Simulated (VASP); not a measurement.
# MnGaCu2Se4 (I-4) in VASP: single point with LDA+U

Aim: the single point of MnGaCu2Se4 with LDA+U.

All numbers are computed with VASP 6.6.1; they aren't measurements. Logs are shortened: lines on timing, memory, paths and dates and some standing lists are left out, and cuts for length are marked.

## (1) The cell of the first run

The structure is tetragonal, space group I-4 (No. 82). Conventional cell: a = 5.615 Å, b = 5.615 Å, c = 11.373 Å, α = 90.00°, β = 90.00°, γ = 90.00°. Mn (site symmetry -4) has 4 Se at 2.47 Å within 3.3 Å. Within 3.2 Å of Ga (site symmetry -4) lie 4 Se at 2.46 Å. Within 3.2 Å of Cu (site symmetry -4) lie 4 Se at 2.42 Å. Within 3.2 Å of Cu (site symmetry -4) lie 4 Se at 2.42 Å. Within 3.2 Å of Se (site symmetry 1) lie 2 Cu at 2.42 Å and 1 Ga at 2.46 Å and 1 Mn at 2.47 Å.

## (2) Single point, LDA+U, collinear spin

Contents of INCAR:

```
ALGO = Normal ; EDIFF = 1E-7
ENCUT = 520 ; ISIF = 2
ISMEAR = -1 ; ISPIN = 2
KPAR = 4 ; LASPH = T
LCHARG = F ; LDAU = T
LDAUJ = 0 0 0 0 ; LDAUL = 2 -1 2 -1
LDAUPRINT = 1 ; LDAUTYPE = 2
LDAUU = 1.6 0 2.4 0 ; LMAXMIX = 4
LORBIT = 11 ; LREAL = F
LWAVE = F ; MAGMOM = 4.35 0.02 -0.09 -0.08 -0.06 -0.06 -0.06 -0.06
NBANDS = 50 ; NELM = 150
PREC = Accurate ; SIGMA = 0.02
```

Contents of KPOINTS:

```
k-points
0
Gamma
  8 8 8
```

Contents of POSCAR:

```
MnGaCu2Se4
1.0
   -2.8074840000      2.8074840000      5.6863020000
    2.8074840000     -2.8074840000      5.6863020000
    2.8074840000      2.8074840000     -5.6863020000
Mn Ga Cu Se
1 1 2 4
Direct
    0.7500000000      0.2500000000      0.5000000000
    0.5000000000      0.5000000000      0.0000000000
    0.2500000000      0.7500000000      0.5000000000
    0.0000000000      0.0000000000      0.0000000000
    0.1272030000      0.1184450000      0.4945760000
    0.6238690000      0.6326270000      0.5054240000
    0.3673730000      0.8727970000      0.9912420000
    0.8815550000      0.3761310000      0.0087580000
```

Potentials or basis: VASP PAW LDA potentials, release 64 (Mn_pv, Ga_d, Cu, Se).

Command:

```bash
cat potpaw_LDA.64/Mn_pv/POTCAR potpaw_LDA.64/Ga_d/POTCAR potpaw_LDA.64/Cu/POTCAR potpaw_LDA.64/Se/POTCAR > POTCAR
mpirun -np 4 vasp_std > vasp.out
```

OUTCAR:

```text
EDIFF = 1E-7
   ENCUT = 520
   ISIF = 2
   ISMEAR = -1
   ISPIN = 2
   LASPH = T
   LORBIT = 11
   LREAL = F
   NELM = 150
   PREC = Accurate

 ion  position               nearest neighbor table
   1  0.750  0.250  0.500-   8 2.47   5 2.47   6 2.47   7 2.47
   2  0.500  0.500  0.000-   8 2.46   5 2.46   6 2.46   7 2.46
   3  0.250  0.750  0.500-   7 2.42   6 2.42   5 2.42   8 2.42
   4  0.000  0.000  0.000-   5 2.42   6 2.42   8 2.42   7 2.42
   5  0.127  0.118  0.495-   3 2.42   4 2.42   2 2.46   1 2.47
   6  0.624  0.633  0.505-   3 2.42   4 2.42   2 2.46   1 2.47
   7  0.367  0.873  0.991-   3 2.42   4 2.42   2 2.46   1 2.47
   8  0.882  0.376  0.009-   3 2.42   4 2.42   2 2.46   1 2.47

  LATTYP: Found a body centered tetragonal cell.
 ALAT       =     5.6149680000
 C/A-ratio  =     2.0254085152

  Lattice vectors:

 A1 = (  -2.8074840000,   2.8074840000,   5.6863020000)
 A2 = (   2.8074840000,  -2.8074840000,   5.6863020000)
 A3 = (   2.8074840000,   2.8074840000,  -5.6863020000)

Analysis of symmetry for initial positions (statically):
=====================================================================
 Subroutine PRICEL returns:
 Original cell was already a primitive cell.

 Routine SETGRP: Setting up the symmetry group for a
 body centered tetragonal supercell.

 Subroutine GETGRP returns: Found  4 space group operations
 (whereof  4 operations were pure point group operations)
 out of a pool of 16 trial point group operations.

The static configuration has the point symmetry S_4 .

Analysis of symmetry for dynamics (positions and initial velocities):
=====================================================================
 Subroutine PRICEL returns:
 Original cell was already a primitive cell.

 Routine SETGRP: Setting up the symmetry group for a
 body centered tetragonal supercell.

 Subroutine GETGRP returns: Found  4 space group operations
 (whereof  4 operations were pure point group operations)
 out of a pool of 16 trial point group operations.

The dynamic configuration has the point symmetry S_4 .

Analysis of structural, dynamic, and magnetic symmetry:
=====================================================================
 Subroutine PRICEL returns:
 Original cell was already a primitive cell.

 Routine SETGRP: Setting up the symmetry group for a
 body centered tetragonal supercell.

 Subroutine GETGRP returns: Found  4 space group operations
 (whereof  4 operations were pure point group operations)
 out of a pool of 16 trial point group operations.

The overall configuration has the point symmetry S_4 .

 Subroutine INISYM returns: Found  4 space group operations
 (whereof  4 operations are pure point group operations),
 and found     1 'primitive' translations

----------------------------------------------------------------------------------------

                                     Primitive cell

  volume of cell :     179.2770

  direct lattice vectors                    reciprocal lattice vectors
    -2.807484000  2.807484000  5.686302000     0.000000000  0.178095405  0.087930609
     2.807484000 -2.807484000  5.686302000     0.178095405  0.000000000  0.087930609
     2.807484000  2.807484000 -5.686302000     0.178095405  0.178095405  0.000000000

  length of vectors
[... 97 lines left out ...]
   NSW    =      0    number of steps for IOM
   IBRION =     -1    ionic relax: 0-MD 1-quasi-New 2-CG
   NFREE  =      0    steps in history (QN), initial steepest desc. (CG)
   ISIF   =      2    stress and relaxation
   ISYM   =      2    0-nonsym 1-usesym 2-fastsym
   POTIM  = 0.5000    time-step for ionic-motion
   TEBEG  =    0.0;   TEEND  =   0.0 temperature during run
   PSTRESS=    0.0 pullay stress
   NELECT =      72.0000    total number of electrons
   NUPDOWN=      -1.0000    fix difference up-down
   EMIN   =  10.00;   EMAX   =-10.00  energy-range for DOS
   EFERMI =   0.00;   METHOD = LEGACY
   ISMEAR =    -1;   SIGMA  =   0.02  broadening in eV -4-tet -1-fermi 0-gaus
   EFERMI_NEDOS =   21; number of points for ismear=-14 and -15
   IALGO  =     38    algorithm
   IMIX   =      4    mixing-type and parameters
     AMIX     =   0.40;   BMIX     =  1.00
     AMIX_MAG =   1.60;   BMIX_MAG =  1.00
  volume/ion in A,a.u.               =      22.41       151.23
  Fermi-wavevector in a.u.,A,eV,Ry     =   1.207844  2.282494 19.849363  1.458887
  Thomas-Fermi vector in A             =   2.343470
   LORBIT       =     11    0 simple, 1 ext, 2 COOP (PROOUT), +10 PAW based schemes
 LDA+U is selected, type is set to LDAUTYPE =  2
   angular momentum for each species LDAUL =     2   -1    2   -1
   U (eV)           for each species LDAUU =   1.6  0.0  2.4  0.0
   J (eV)           for each species LDAUJ =   0.0  0.0  0.0  0.0
   GGA     = CA    functional components
   LHFCALC =     F    Hartree Fock is set to
   AEXX    =    0.0000 exact exchange contribution
   IVDW    =     0    specifies the selected vdW correction
   LEPSILON=     F    determine dielectric tensor
   LRPA    =     F    only Hartree local field effects (RPA)
 spin polarized calculation
  energy-cutoff  :      520.00
  volume of cell :      179.28
 maximum number of plane-waves:      4869
 NGX is ok and might be reduce to    54
   NGX = 25   NGY = 25   NGZ = 25

atom =   1  type =  1  l = 2

 onsite density matrix

spin component  1
[... 83 lines left out ...]
  o =  0.9074  v = -0.9998  0.0000  0.0000 -0.0000  0.0191  0.0000  0.0000  0.0000  0.0000  0.0000      0.0000  0.0000  0.0000  0.0000  0.0000  0.0000  0.0000  0.0000  0.0000  0.0000
  o =  0.9200  v =  0.0000 -0.9820 -0.0000 -0.1889  0.0000  0.0000  0.0000  0.0000  0.0000  0.0000      0.0000  0.0000  0.0000  0.0000  0.0000  0.0000  0.0000  0.0000  0.0000  0.0000
  o =  0.9200  v =  0.0000 -0.1889 -0.0000  0.9820  0.0000  0.0000  0.0000  0.0000  0.0000  0.0000      0.0000  0.0000  0.0000  0.0000  0.0000  0.0000  0.0000  0.0000  0.0000  0.0000
  o =  0.9373  v =  0.0000 -0.0000  1.0000  0.0000 -0.0000  0.0000  0.0000  0.0000  0.0000  0.0000      0.0000  0.0000  0.0000  0.0000  0.0000  0.0000  0.0000  0.0000  0.0000  0.0000
  o =  0.9381  v =  0.0000  0.0000  0.0000  0.0000  0.0000 -0.9497  0.0000 -0.0000  0.0000  0.3131      0.0000  0.0000  0.0000  0.0000  0.0000  0.0000  0.0000  0.0000  0.0000  0.0000
  o =  0.9382  v = -0.0191 -0.0000 -0.0000  0.0000 -0.9998  0.0000  0.0000  0.0000  0.0000  0.0000      0.0000  0.0000  0.0000  0.0000  0.0000  0.0000  0.0000  0.0000  0.0000  0.0000
  o =  0.9386  v =  0.0000  0.0000  0.0000  0.0000  0.0000  0.0000 -0.0000  1.0000  0.0000  0.0000      0.0000  0.0000  0.0000  0.0000  0.0000  0.0000  0.0000  0.0000  0.0000  0.0000
  o =  0.9440  v =  0.0000  0.0000  0.0000  0.0000  0.0000  0.0000  0.0000  0.0000 -1.0000  0.0000      0.0000  0.0000  0.0000  0.0000  0.0000  0.0000  0.0000  0.0000  0.0000  0.0000
  o =  0.9440  v =  0.0000  0.0000  0.0000  0.0000  0.0000  0.0000 -1.0000 -0.0000 -0.0000  0.0000      0.0000  0.0000  0.0000  0.0000  0.0000  0.0000  0.0000  0.0000  0.0000  0.0000
  o =  0.9462  v =  0.0000  0.0000  0.0000  0.0000  0.0000 -0.3131  0.0000  0.0000 -0.0000 -0.9497      0.0000  0.0000  0.0000  0.0000  0.0000  0.0000  0.0000  0.0000  0.0000  0.0000

 number of electron      72.0000015 magnetization       3.9999622

 Free energy of the ion-electron system (eV)
  ---------------------------------------------------
  ext. energy  EPLUGINS =         0.00000000
  ---------------------------------------------------
  free energy    TOTEN  =       -39.43008283 eV

  energy without entropy =      -39.42591904  energy(sigma->0) =      -39.42800094

 E-fermi :   3.0679     XC(G=0):  -9.8363

 val. band max:        3.0667233466   @ k =  -0.3750   0.3750   0.1250
 cond. band min:       3.0744214677   @ k =  -0.3750   0.5000   0.2500
 fundamental gap:      0.0076981210
 Fermi energy:         3.0678535275

 spin component 1

 k-point     1 :       0.0000    0.0000    0.0000
  band No.  band energies     occupation
      1     -46.4247      1.00000
      2     -46.4247      1.00000
      3     -46.3935      1.00000
      4     -11.9081      1.00000
      5     -11.9069      1.00000
      6     -11.9069      1.00000
[... 2441 lines left out ...]
     47       9.4345      0.00000
     48       9.9952      0.00000

 [... further k-points ...]

 [bands above 48 left out]

------------------------ aborting loop because EDIFF is reached ----------------------------------------

  FORCE on cell =-STRESS in cart. coord.  units (eV):
  Direction    XX          YY          ZZ          XY          YZ          ZX
  --------------------------------------------------------------------------------------
  -------------------------------------------------------------------------------------
  Total       -5.2555087     -5.2555087     -5.4120795     -0.0000000      0.0000000      0.0000000
  in kB      -46.9678682    -46.9678682    -48.3671234     -0.0000003      0.0000000      0.0000000
  external PRESSURE =     -47.4342866 kB  Pullay stress =       0.0000000 kB

 VOLUME and BASIS-vectors are now :
 -----------------------------------------------------------------------------
  energy-cutoff  :      520.00
  volume of cell :      179.28
      direct lattice vectors                 reciprocal lattice vectors
    -2.807484000  2.807484000  5.686302000     0.000000000  0.178095405  0.087930609
     2.807484000 -2.807484000  5.686302000     0.178095405  0.000000000  0.087930609
     2.807484000  2.807484000 -5.686302000     0.178095405  0.178095405  0.000000000

 POSITION                                       TOTAL-FORCE (eV/Angst)
 -----------------------------------------------------------------------------------
      0.00000      2.80748      2.84315        -0.000000      0.000000      0.000000
      0.00000      0.00000      5.68630        -0.000000     -0.000000      0.000000
      2.80748      0.00000      2.84315        -0.000000      0.000000      0.000000
      0.00000      0.00000      0.00000        -0.000000      0.000000      0.000000
      1.36393      1.41310     -1.41548        -0.101738      0.045465      0.053388
      1.44356      1.39438      4.27082         0.101738     -0.045465      0.053388
      4.20187      1.36393      1.41548        -0.045465     -0.101738     -0.053388
     -1.39438      1.44356      7.10178         0.045465      0.101738     -0.053388
 -----------------------------------------------------------------------------------
    total drift:                                0.000002      0.000002      0.000002

  FREE ENERGIE OF THE ION-ELECTRON SYSTEM (eV)
  ---------------------------------------------------
  free  energy   TOTEN  =       -39.4300828312 eV

  energy  without entropy=      -39.4259190440  energy(sigma->0) =      -39.42800094

 total charge

# of ion       s       p       d       tot
------------------------------------------
    1        0.295   6.223   4.944  11.461
    2        0.883   0.700  10.011  11.594
    3        0.378   0.331   9.308  10.017
    4        0.374   0.328   9.313  10.015
    5        1.450   2.367   0.043   3.860
    6        1.450   2.367   0.043   3.860
    7        1.450   2.367   0.043   3.860
    8        1.450   2.367   0.043   3.860
--------------------------------------------------
tot          7.731  17.051  33.746  58.528

 magnetization (x)

# of ion       s       p       d       tot
------------------------------------------
    1        0.029   0.042   3.982   4.053
    2        0.015   0.017  -0.001   0.030
    3        0.009  -0.001  -0.096  -0.088
    4        0.009   0.000  -0.088  -0.079
    5        0.002  -0.059   0.005  -0.052
    6        0.002  -0.059   0.005  -0.052
    7        0.002  -0.059   0.005  -0.052
    8        0.002  -0.059   0.005  -0.052
--------------------------------------------------
tot          0.069  -0.177   3.817   3.709
```

It took 10 min on 4 MPI ranks of AMD EPYC 7R13 (Zen 3), shared host; peak memory 1.1 GiB.

What came out:

```yaml
Free_energy: -39.4301 eV
Pressure: -4.7 GPa
Largest_force: 0.124 eV/Å
Band_gap_on_the_k_mesh: zero (filled and empty bands overlap)
Net_moment: 4.00 μB per cell
Site_moments: Mn +4.05; Ga +0.03; Cu -0.09, -0.08; Se -0.05 μB
Valence_electrons_inside_the_program's_atomic_spheres: Mn 11.46; Ga 11.59; Cu 10.02; Se 3.86
```

Forces in eV/Å, atoms in the order of the input:
```
Mn   0.000  0.000  0.000
Ga   0.000  0.000  0.000
Cu   0.000  0.000  0.000
Cu   0.000  0.000  0.000
Se  -0.102  0.045  0.053
Se   0.102 -0.045  0.053
Se  -0.045 -0.102 -0.053
Se   0.045  0.102 -0.053
```

Eigenvalues of the final occupation matrices:
```
    site  spin  trace               eigenvalues
site 1 d     1   4.48  0.88 0.88 0.89 0.91 0.91
site 1 d     2   0.49  0.04 0.05 0.13 0.14 0.14
site 3 d     1   4.62  0.91 0.91 0.92 0.94 0.94
site 3 d     2   4.71  0.94 0.94 0.94 0.94 0.95
site 4 d     1   4.62  0.91 0.92 0.92 0.94 0.94
site 4 d     2   4.71  0.94 0.94 0.94 0.94 0.95
```

Caveat: the cell stands under tension.
